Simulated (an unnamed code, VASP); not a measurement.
# ZnS: VASP beside the unnamed code

Wanted: the spread between two codes on one cell, functional and k mesh. The cell is taken from a series of runs on this material, whose earlier steps may have relaxed, scaled, displaced or heated it; both programs get it as it stands.

Calculated with the unnamed code; plane waves, with VASP 6.6.1 beside it; PBE.

## Step 1: The starting structure

It takes space group Imm2 (No. 44, orthorhombic). The conventional cell has a = 3.772 Å, b = 3.848 Å, c = 5.507 Å, α = 90.00°, β = 90.00°, γ = 90.00°. Nearest to S lie 4 Zn at 2.35 Å. Nearest to Zn lie 4 S at 2.35 Å. Farther neighbours and most contacts between anions are not listed.

Coordinates:

```
S Zn
1.0
    -0.02681    2.69420    2.75343
     2.69420   -0.02681    2.75343
     2.66739    2.66739    0.00000
S Zn
1 1
Direct
  0.00172 0.00172 0.99828
  0.74828 0.74828 0.75172
```

## Step 2: VASP: zone-centre phonons, PBE, pair 1

Second derivatives magnify differences that forces hide, and they need a tight electronic threshold.

Lines of VASP's logs that name or quote its potential files are left out.

The input, INCAR:

```
SYSTEM = ZnS
PREC = Accurate
ENCUT = 500
EDIFF = 1E-08
NELM = 120
ISMEAR = 0
SIGMA = 0.01
LREAL = .FALSE.
ALGO = Normal
GGA = PE
NBANDS = 15
LORBIT = 11
LWAVE = .FALSE.
LCHARG = .FALSE.
ISIF = 2
IBRION = 8
LASPH = .TRUE.
GGA_COMPAT = .FALSE.
EFERMI = MIDGAP
KPAR = 2
```

The input, POSCAR:

```
ZnS
1.0
   -0.0268078840      2.6942021222      2.7534312408
    2.6942021222     -0.0268078840      2.7534312408
    2.6673942382      2.6673942382      0.0000000000
S Zn
1 1
Direct
    0.0017178417      0.0017178417      0.9982821583
    0.7482821583      0.7482821583      0.7517178417
```

The input, KPOINTS:

```
Automatic mesh
0
Gamma
12 12 12
0 0 0
```

PAW data sets: S and Zn (PBE family, release 64).

Command:

```
$ mpirun -np 2 vasp_std
```

Numbers of over 12 decimals in the logs are rounded to 6 here.

The program printed:

```text
[banner, memory and clock lines left out]
running    2 mpi-ranks, on    1 nodes
 distrk:  each k-point on    1 cores,    2 groups
 distr:  one band on    1 cores,    1 groups

 POSCAR found type information on POSCAR S Zn
 POSCAR found :  2 types and       2 ions
 LDA part: xc-table for (Slater+PW92), standard interpolation
 POSCAR, INCAR and KPOINTS ok, starting setup
 FFT: planning ... GRIDC
 FFT: planning ... GRID_SOFT
 FFT: planning ... GRID
 WAVECAR not read
 entering main loop
       N       E                     dE             d eps       ncg     rms          rms(c)
DAV:   1     0.808387100613E+02    0.80839E+02   -0.83902E+03  8400   0.136E+03
DAV:   2    -0.201144166933E+01   -0.82850E+02   -0.77599E+02  9478   0.260E+02
DAV:   3    -0.721981041921E+01   -0.52084E+01   -0.51814E+01 10423   0.622E+01
DAV:   4    -0.727457343521E+01   -0.54763E-01   -0.54741E-01 10164   0.670E+00
DAV:   5    -0.727520796312E+01   -0.63453E-03   -0.63450E-03 10871   0.694E-01    0.670E+00
DAV:   6    -0.686658599400E+01    0.40862E+00   -0.78880E-01 12791   0.317E+01    0.523E+00
DAV:   7    -0.684756152531E+01    0.19024E-01   -0.26452E-01  9786   0.478E+00    0.269E+00
DAV:   8    -0.684690812599E+01    0.65340E-03   -0.52556E-03 10388   0.810E-01    0.724E-01
DAV:   9    -0.684718171290E+01   -0.27359E-03   -0.12196E-03 10220   0.291E-01    0.967E-02
DAV:  10    -0.684734849204E+01   -0.16678E-03   -0.19513E-04  9780   0.139E-01    0.483E-02
DAV:  11    -0.684734576666E+01    0.27254E-05   -0.31740E-05 10717   0.868E-02    0.653E-03
DAV:  12    -0.684734661460E+01   -0.84794E-06   -0.37531E-06 11219   0.230E-02    0.384E-03
DAV:  13    -0.684734662993E+01   -0.15331E-07   -0.69323E-07  9738   0.971E-03    0.225E-03
DAV:  14    -0.684734661557E+01    0.14368E-07   -0.82213E-08 10920   0.248E-03    0.101E-03
DAV:  15    -0.684734662816E+01   -0.12597E-07   -0.37623E-09  7119   0.124E-03    0.397E-04
DAV:  16    -0.684734663149E+01   -0.33267E-08   -0.22836E-09  5348   0.813E-04
   1 F= -.68473466E+01 E0= -.68473466E+01  d E =0.000000E+00
 Linear response reoptimize wavefunctions to high precision
DAV:   1    -0.684734663198E+01   -0.49522E-09   -0.12774E-09  7882   0.266E-04
DAV:   2    -0.684734663198E+01    0.79581E-11   -0.75781E-11  4809   0.785E-05
 Linear response DOF=           4
 Linear response progress:
  Degree of freedom:   1/  4
       N       E                     dE             d eps       ncg     rms          rms(c)
RMM:   1    -0.107157374654E+00   -0.10716E+00    0.48199E-02 65628   0.220E+00
RMM:   2    -0.104707647944E+00    0.24497E-02   -0.46918E-03 41715   0.635E-01    0.160E-01
RMM:   3    -0.105174902320E+00   -0.46725E-03   -0.28653E-04 45239   0.135E-01    0.798E-02
RMM:   4    -0.105680639784E+00   -0.50574E-03   -0.50583E-05 46056   0.496E-02    0.160E-02
RMM:   5    -0.105728458662E+00   -0.47819E-04   -0.31646E-06 47845   0.134E-02    0.956E-03
RMM:   6    -0.105715547321E+00    0.12911E-04   -0.29286E-07 46626   0.387E-03    0.495E-03
RMM:   7    -0.105719419865E+00   -0.38725E-05   -0.12580E-07 44946   0.148E-03    0.411E-04
RMM:   8    -0.105718895361E+00    0.52450E-06    0.97853E-09 48463   0.373E-04    0.676E-05
RMM:   9    -0.105718258964E+00    0.63640E-06    0.29817E-09 46328   0.146E-04    0.538E-05
RMM:  10    -0.105718557143E+00   -0.29818E-06    0.20338E-10 48842   0.476E-05    0.120E-05
RMM:  11    -0.105718633940E+00   -0.76797E-07    0.64673E-10 48607   0.200E-05    0.860E-06
RMM:  12    -0.105718626142E+00    0.77978E-08    0.46205E-09 44427   0.583E-06    0.712E-07
 first order change of Fermi-energy   0.16306E-03
 force on displaced ion       1 direction 1 :  -5.511  -0.081   0.001
 Linear response progress:
  Degree of freedom:   2/  4
       N       E                     dE             d eps       ncg     rms          rms(c)
RMM:   1    -0.107012899267E+00   -0.10701E+00    0.53554E-02 20882   0.221E+00
RMM:   2    -0.104882865549E+00    0.21300E-02   -0.47057E-03 13618   0.625E-01    0.164E-01
RMM:   3    -0.105354802795E+00   -0.47194E-03   -0.29150E-04 14496   0.133E-01    0.816E-02
RMM:   4    -0.105868498196E+00   -0.51370E-03   -0.52859E-05 14788   0.506E-02    0.164E-02
RMM:   5    -0.105913476507E+00   -0.44978E-04   -0.32171E-06 15170   0.141E-02    0.958E-03
RMM:   6    -0.105900495239E+00    0.12981E-04   -0.17763E-07 14970   0.384E-03    0.524E-03
RMM:   7    -0.105904652101E+00   -0.41569E-05   -0.72359E-08 14255   0.158E-03    0.344E-04
RMM:   8    -0.105903961111E+00    0.69099E-06    0.18944E-08 15454   0.386E-04    0.750E-05
RMM:   9    -0.105903366259E+00    0.59485E-06    0.83820E-10 14816   0.140E-04    0.605E-05
RMM:  10    -0.105903619763E+00   -0.25350E-06    0.20224E-09 15356   0.535E-05    0.139E-05
RMM:  11    -0.105903667516E+00   -0.47753E-07    0.19463E-09 15645   0.189E-05    0.113E-05
RMM:  12    -0.105903654903E+00    0.12612E-07    0.20297E-09 14205   0.646E-06    0.147E-06
RMM:  13    -0.105903663468E+00   -0.85650E-08   -0.41802E-10 12223   0.353E-06    0.359E-07
 first order change of Fermi-energy   0.34668E+00
 force on displaced ion       1 direction 3 :  -0.000  -0.000  -5.628
 Linear response progress:
  Degree of freedom:   3/  4
       N       E                     dE             d eps       ncg     rms          rms(c)
RMM:   1    -0.211449443486E+00   -0.21145E+00   -0.93897E-03 36660   0.205E+00
RMM:   2    -0.209677309544E+00    0.17721E-02   -0.27213E-03 41746   0.415E-01    0.110E-01
RMM:   3    -0.209393831845E+00    0.28348E-03   -0.54229E-05 49498   0.614E-02    0.650E-02
RMM:   4    -0.208988848289E+00    0.40498E-03   -0.13717E-05 48339   0.294E-02    0.284E-03
RMM:   5    -0.208976529291E+00    0.12319E-04   -0.28443E-07 51333   0.396E-03    0.162E-03
RMM:   6    -0.208976394205E+00    0.13509E-06   -0.17036E-07 49057   0.241E-03    0.355E-04
RMM:   7    -0.208976220973E+00    0.17323E-06   -0.68432E-09 51904   0.394E-04    0.112E-04
RMM:   8    -0.208975815767E+00    0.40521E-06   -0.53025E-09 50151   0.253E-04    0.389E-05
RMM:   9    -0.208975703355E+00    0.11241E-06    0.20269E-09 51957   0.692E-05    0.721E-06
RMM:  10    -0.208975747684E+00   -0.44329E-07    0.21585E-10 52507   0.173E-05    0.387E-06
RMM:  11    -0.208975767399E+00   -0.19714E-07    0.23723E-10 49603   0.930E-06    0.711E-07
RMM:  12    -0.208975766395E+00    0.10038E-08   -0.20528E-11 34247   0.284E-06    0.333E-07
 first order change of Fermi-energy  -0.30015E-04
 force on displaced ion       2 direction 1 :  -5.477  -0.120   0.000
 Linear response progress:
  Degree of freedom:   4/  4
       N       E                     dE             d eps       ncg     rms          rms(c)
RMM:   1    -0.211452620215E+00   -0.21145E+00   -0.85989E-03 11884   0.205E+00
RMM:   2    -0.209806984398E+00    0.16456E-02   -0.27059E-03 13445   0.410E-01    0.113E-01
RMM:   3    -0.209523739450E+00    0.28324E-03   -0.52820E-05 15828   0.612E-02    0.665E-02
RMM:   4    -0.209124965555E+00    0.39877E-03   -0.12967E-05 15434   0.291E-02    0.320E-03
RMM:   5    -0.209110235365E+00    0.14730E-04   -0.31647E-07 16453   0.410E-03    0.163E-03
RMM:   6    -0.209110291987E+00   -0.56622E-07   -0.11893E-07 15772   0.224E-03    0.381E-04
RMM:   7    -0.209110126059E+00    0.16593E-06   -0.12305E-08 16603   0.469E-04    0.139E-04
RMM:   8    -0.209109830013E+00    0.29605E-06   -0.18255E-09 16000   0.291E-04    0.465E-05
RMM:   9    -0.209109668152E+00    0.16186E-06    0.14147E-10 16524   0.774E-05    0.837E-06
RMM:  10    -0.209109701549E+00   -0.33397E-07    0.19847E-11 16815   0.182E-05    0.375E-06
RMM:  11    -0.209109722567E+00   -0.21018E-07   -0.14328E-10 16062   0.100E-05    0.727E-07
RMM:  12    -0.209109723133E+00   -0.56586E-09   -0.51333E-11 11022   0.301E-06    0.363E-07
 first order change of Fermi-energy  -0.34605E+00
 force on displaced ion       2 direction 3 :  -0.000  -0.000  -5.622
 Linear response finished
```

Parts of OUTCAR (step 2):

```text
ion  position               nearest neighbor table
   1  0.002  0.002  0.998-   2 2.35   2 2.35   2 2.35   2 2.35
   2  0.748  0.748  0.752-   1 2.35   1 2.35   1 2.35   1 2.35

  LATTYP: Found a body centered orthorhombic cell.
 ALAT       =     3.7722651079
 B/A-ratio  =     1.0201004288
 C/A-ratio  =     1.4598291276

 Subroutine GETGRP returns: Found  4 space group operations
 (whereof  4 operations were pure point group operations)

The static configuration has the point symmetry C_2v.

 Found    280 irreducible k-points:

   k-points           NKPTS =    280   k-points in BZ     NKDIM =    280   number of bands    NBANDS=     15

   dimension x,y,z NGX =    28 NGY =   28 NGZ =   28
   dimension x,y,z NGXF=    56 NGYF=   56 NGZF=   56

   ENCUT  =  500.0 eV  36.75 Ry    6.06 a.u.   7.02  7.02  6.88*2*pi/ulx,y,z

   NELECT =      18.0000    total number of electrons

 k-points in reciprocal lattice and weights: Automatic mesh
   0.00000000  0.00000000  0.00000000       0.001
   0.08333333 -0.00000000  0.00000000       0.002
   0.16666667 -0.00000000  0.00000000       0.002
   0.25000000  0.00000000  0.00000000       0.002
   0.33333333 -0.00000000  0.00000000       0.002
   0.41666667 -0.00000000  0.00000000       0.002
   0.50000000  0.00000000  0.00000000       0.001
   0.08333333  0.08333333  0.00000000       0.001
   0.16666667  0.08333333  0.00000000       0.002
[...]
0.25000000  0.25000000  0.50000000       0.001
  -0.25000000  0.25000000  0.50000000       0.001

 average (electrostatic) potential at core
       1 -88.6679       2 -36.3468

  Total        0.2669034      0.2669034      0.0359611      0.2321077      0.0000000      0.0000000
  in kB       10.6989964     10.6989964      1.4415260      9.3041909      0.0000000      0.0000000
  external PRESSURE =       7.6131730 kB  Pullay stress =       0.0000000 kB

  energy-cutoff  :      500.00
  volume of cell :       39.97
      direct lattice vectors                 reciprocal lattice vectors
    -0.026807884  2.694202122  2.753431241    -0.183755296  0.183755296  0.181591606
     2.694202122 -0.026807884  2.753431241     0.183755296 -0.183755296  0.181591606
     2.667394238  2.667394238  0.000000000     0.187448857  0.187448857 -0.181591606

 POSITION                                       TOTAL-FORCE (eV/Angst)
 -----------------------------------------------------------------------------------
      2.66739      2.66739      0.00946         0.000000      0.000000      0.000350
      4.00109      4.00109      4.12069        -0.000000     -0.000000     -0.000350
 -----------------------------------------------------------------------------------
    total drift:                                0.000001      0.000001      0.000092

 Eigenvectors and eigenvalues of the dynamical matrix
 ----------------------------------------------------

   1 f  =    7.994089 THz    50.228343 2PiTHz  266.654107 cm-1    33.060881 meV
             X         Y         Z           dx          dy          dz
      2.667394  2.667394  0.009460     0.000000    0.000000    0.819262
      4.001091  4.001091  4.120687    -0.000000   -0.000000   -0.573420

   2 f  =    7.971350 THz    50.085471 2PiTHz  265.895626 cm-1    32.966841 meV
             X         Y         Z           dx          dy          dz
      2.667394  2.667394  0.009460    -0.579132   -0.579132    0.000000
      4.001091  4.001091  4.120687     0.405717    0.405717   -0.000000

   3 f  =    7.836713 THz    49.239521 2PiTHz  261.404614 cm-1    32.410027 meV
             X         Y         Z           dx          dy          dz
      2.667394  2.667394  0.009460    -0.580504    0.580504   -0.000000
      4.001091  4.001091  4.120687     0.403751   -0.403751    0.000000

   4 f/i=    0.001544 THz     0.009703 2PiTHz    0.051514 cm-1     0.006387 meV
             X         Y         Z           dx          dy          dz
      2.667394  2.667394  0.009460     0.405717    0.405717   -0.000000
      4.001091  4.001091  4.120687     0.579132    0.579132   -0.000000

   5 f/i=    0.001872 THz     0.011760 2PiTHz    0.062433 cm-1     0.007741 meV
             X         Y         Z           dx          dy          dz
      2.667394  2.667394  0.009460     0.000000    0.000000    0.573420
      4.001091  4.001091  4.120687     0.000000    0.000000    0.819262

   6 f/i=    0.025057 THz     0.157439 2PiTHz    0.835820 cm-1     0.103628 meV
             X         Y         Z           dx          dy          dz
      2.667394  2.667394  0.009460     0.403751   -0.403751   -0.000000
      4.001091  4.001091  4.120687     0.580504   -0.580504   -0.000000

 ELASTIC MODULI CONTR FROM IONIC RELAXATION (kBar)
 Direction    XX          YY          ZZ          XY          YZ          ZX
 --------------------------------------------------------------------------------
 XX          -0.6427     -0.6427     -0.9025    -11.1610      0.0000     -0.0000
 YY          -0.6427     -0.6427     -0.9025    -11.1610      0.0000     -0.0000
 ZZ          -0.9025     -0.9025     -1.2674    -15.6734      0.0000     -0.0000
 XY         -11.1610    -11.1610    -15.6734   -193.8240      0.0000     -0.0000
 YZ           0.0000      0.0000      0.0000      0.0000   -186.7835    -11.2148
 ZX          -0.0000     -0.0000     -0.0000     -0.0000    -11.2148   -180.2438
 --------------------------------------------------------------------------------
```

## Step 3: unnamed code: zone-centre phonons, PBE, pair 1

The unnamed code runs on its PAW soft_1 files.

The same cell, functional and mesh now go to the unnamed code, which takes its cutoff from its data sets.

The input, input.yaml:

```yaml
crystal:
  lattice:
    - [-0.026807884, 2.6942021222, 2.7534312408]
    - [2.6942021222, -0.026807884, 2.7534312408]
    - [2.6673942382, 2.6673942382, 0.0]
  atoms:
    - { symbol: S, position: [0.0017178417, 0.0017178417, -0.0017178417] }
    - { symbol: Zn, position: [0.7482821583, 0.7482821583, 0.7517178417] }
kpoints:
  mp_grid: { grid: [12, 12, 12] }
hamiltonian:
  xc: pbe
  pseudopotentials: { kind: paw, paw: { folder: soft_1 } }
scf:
  occupations: { method: fixed }
output:
  eigenvalues: true
phonons:
  method: dfpt
```

Command:

```
$ dft run input.yaml --threads 4 --pin off --max-ram 10240MiB --backend cpu --events-out ev --progress --plain --runs-dir out
```

The program printed:

```text
zone centre: on kpoints.mp_grid the ground state, and the responses unless they are solved on pairs of k-points, stand on 476 of the mesh's 1728 k-points, reduced under 2 symmetry operations, with k and −k counted as one. Each operation leaves every solved displacement unchanged or reverses it
Engine: dft, x86_64-unknown-linux-gnu
Pseudopotentials: kind: paw
Pseudopotential: S, paw, valence charge 6, recommended cutoff 420 eV (normal), soft_1/S.paw
Pseudopotential: Zn, paw, valence charge 12, recommended cutoff 420 eV (normal), soft_1/Zn.paw
Functional definition: PBE
  parameter kappa = 0.804
  parameter beta = 0.066725
  exchange = pbe_x(kappa = kappa, mu = beta*pi^2/3)
  correlation = pbe_c(beta = beta)
Crystal: 2 atoms, lattice volume = 39.969 Å³
Basis set: ecut = 420 eV, 769 PW (Γ), exchange–correlation on 54×54×54 points (8 copies of the dense FFT grid, shifted against one another)
Bands: 13, of which v1, the nominal top of the filled ones, is band 9 counted from 1 (8 counted from 0)
Symmetry: 4 space group operations
k-points: 476 of 1728 (irreducible under 2 space group operations, time reversal used)
Non-local potential: S, projectors of the file, l = 0: 2, l = 1: 2, l = 2: 1
Non-local potential: Zn, projectors of the file, l = 0: 2, l = 1: 2, l = 2: 3, l = 3: 1
PAW form: soft (Blöchl's): semilocal exchange-correlation on the pseudo side does not see the compensation charge
PAW one-centre angular grid: S, 110 points (default); XC on 64 Gauss nodes
PAW one-centre angular grid: Zn, 590 points (default); XC on 64 Gauss nodes
Initial density: superposition of atomic densities (chi_scale 0.1, normalization cell, long waves kept (reshape's long-wave potential 0.00 eV rms))
Initial wavefunctions: pseudopotential atomic-orbital guess
Functional: x = pbe(κ = 0.804, μ = 0.219515), c = pbe(β = 0.066725)
SCF iter   1: F=—  HF=-4222.825376 eV  |F-HF|=—  |Δ(HF+E_count)|=         —  Δρ=4.13e-2  dr2=4.12e-1  ethr=3.10e-3  ⟨swp⟩=5.1  Hψ=36993  notcnv=0  defer=919
preconditioner: auto → none  [insulator: Δε(μ)=2.169 eV  Ē_g=12.492 eV  n_scr=14 (ndim 8)  ℏωp=24.9 eV  f_vac=0.000  ε∞_Penn≈5.0]
SCF iter   2: F=—  HF=-4222.742792 eV  |F-HF|=—  |Δ(HF+E_count)|=   8.26e-2  Δρ=1.43e-2  dr2=4.58e-2  ethr=2.29e-3  ⟨swp⟩=2.0  Hψ=14769  notcnv=0  defer=929
SCF iter   3: F=—  HF=-4222.734852 eV  |F-HF|=—  |Δ(HF+E_count)|=   7.94e-3  Δρ=1.04e-2  dr2=2.11e-2  ethr=2.54e-4  ⟨swp⟩=2.0  Hψ=10952  notcnv=0  defer=948
SCF iter   4: F=—  HF=-4222.731500 eV  |F-HF|=—  |Δ(HF+E_count)|=   3.35e-3  Δρ=2.43e-3  dr2=1.72e-3  ethr=1.17e-4  ⟨swp⟩=2.0  Hψ=14757  notcnv=0  defer=951
SCF iter   5: F=—  HF=-4222.731432 eV  |F-HF|=—  |Δ(HF+E_count)|=   6.79e-5  Δρ=6.25e-4  dr2=8.86e-5  ethr=9.54e-6  ⟨swp⟩=2.2  Hψ=10377  notcnv=0  defer=952
SCF iter   6: F=—  HF=-4222.731470 eV  |F-HF|=—  |Δ(HF+E_count)|=   3.82e-5  Δρ=9.62e-5  dr2=1.73e-6  ethr=4.92e-7  ⟨swp⟩=2.7  Hψ=10836  notcnv=0  defer=563
SCF iter   7: F=—  HF=-4222.731471 eV  |F-HF|=—  |Δ(HF+E_count)|=   4.17e-7  Δρ=1.02e-5  dr2=5.05e-8  ethr=9.61e-9  ⟨swp⟩=2.0  Hψ=9784  notcnv=0
SCF iter   8: F=—  HF=-4222.731471 eV  |F-HF|=—  |Δ(HF+E_count)|=   1.43e-8  Δρ=3.04e-6  dr2=2.75e-9  ethr=2.80e-10  ⟨swp⟩=2.2  Hψ=10173  notcnv=0
SCF iter   9: F=-4222.731471 eV  HF=-4222.731471 eV  |F-HF|=2.09e-11  |Δ(HF+E_count)|=  3.28e-10  Δρ=4.20e-7  dr2=4.85e-11  ethr=1.00e-12  ⟨swp⟩=8.1  Hψ=51353  notcnv=0
SCF 1 converged in 9 iterations: F = -4222.731471 eV  dr2 = 4.85e-11
  greatest PAW one-centre occupation: 0.983 electrons in one spin orbital (limit 2), on the Zn atom at site 1 (counted from 0), in its partial waves of l = 2
DFPT response loops at Γ: preconditioner auto → none (the input reference at scf.mixing.eps_inf says where Resta's filter doesn't serve); β = 0.50; Broyden in place of MSR1
SCF converged after 9 iterations
Free energy (F): -4222.731471 eV
Harris-Foulkes:  -4222.731471 eV  (|F-HF|=2.09e-11)
Internal energy: -4222.731471 eV  (E = F + TS)
E sigma→0 (E₀):  -4222.731471 eV
Fermi energy:    5.683419 eV
--- Per-component energies (eV) ---
  E_band       = 2.558001
  E_kinetic    = 252.864764
  E_local      = -2275.694811  (includes V_loc(G=0)·N_el)
  E_nonlocal   = 854.825202
  E_hartree    = 867.073427
  E_xc         = -167.215477
  E_vxc        = -133.544478  (∫ρ·V_xc dr)
  E_paw        = -2506.515600  (= ΣΔE_a)
  E_vpaw       = -430.039044  (= ΣTr[D̂ρ^β])
  E_aug_tail   = -0.000260  (compensation charges beyond the density's cutoff)
  E_ewald      = -1248.068715
  E_smearing   = -0.000000  (= −TS)
  E_closure    = -0.000000  (closes the sum)
  Σ components = -4222.731471   (vs F -4222.731471, Δ=0.00e0)
--- Band table (eV; the first three rows and the last of 476) ---
  k-point 0: bands = [... 5 lower, -0.1973, 5.5474, 5.5769, 5.6834, 7.6449, 11.8563, 11.9908, 12.1196]
  k-point 1: bands = [... 5 lower, -0.1988, 5.0487, 5.5111, 5.5288, 8.1051, 11.9733, 11.9835, 12.1595]
  k-point 2: bands = [... 5 lower, -0.2013, 3.9745, 5.3403, 5.3415, 8.7331, 11.9880, 12.2856, 12.4172]
  k-point 475: bands = [... 5 lower, -0.0111, 1.0104, 3.4034, 3.6100, 9.0734, 9.8470, 16.2987, 17.4803]
--- Phonons (Γ-DFPT): 4 representative perturbations + reference, on 476 of 1728 k-points (Σ response iterations 13) ---
  k mesh reduced under 2 symmetry operations, with k and −k counted as one. Each operation leaves every solved displacement unchanged or reverses it
  ASR residual: 2.446e-4 → 0.000e0 eV/Å²; symmetrization residual: 6.904e-6 eV/Å²
  ASR residual per site (eV/Å²): 3.42e-5 2.45e-4
  Γ frequencies (cm⁻¹): 0.00 0.00 0.00 261.16 265.09 265.87
  non-analytic LO–TO correction: not included (Born effective charges unavailable; polar crystals: no LO–TO splitting at Γ)
```

Run time: 32 s. Hardware: 4 threads of Intel Xeon Platinum 8259CL at 2.50GHz (Skylake/Cascade Lake), shared host; peak memory 1 GiB.

In the SCF lines HF is the Harris–Foulkes energy and dr2 the Hartree energy of the density residual, in eV; the loop may stop once dr2 is under the threshold and the program's other checks hold. Hψ counts applications of the Hamiltonian.

(Continued in part 2 of 2.)

[Lines on the potential files, build, host, timing and source positions are cut from VASP's logs without a mark.]

[Logs are printed without paths, hosts, clocks, repeated set-up lines and the standing remarks that a program may print on its own settings, such as how far it seeks lower states.]

[Hosts, paths, dates, database ids (printed as entryN), source tags and the programs' standing remarks are cut or masked in the printed files.]

[VASP runs that did not converge can be left out without a line of their own.]
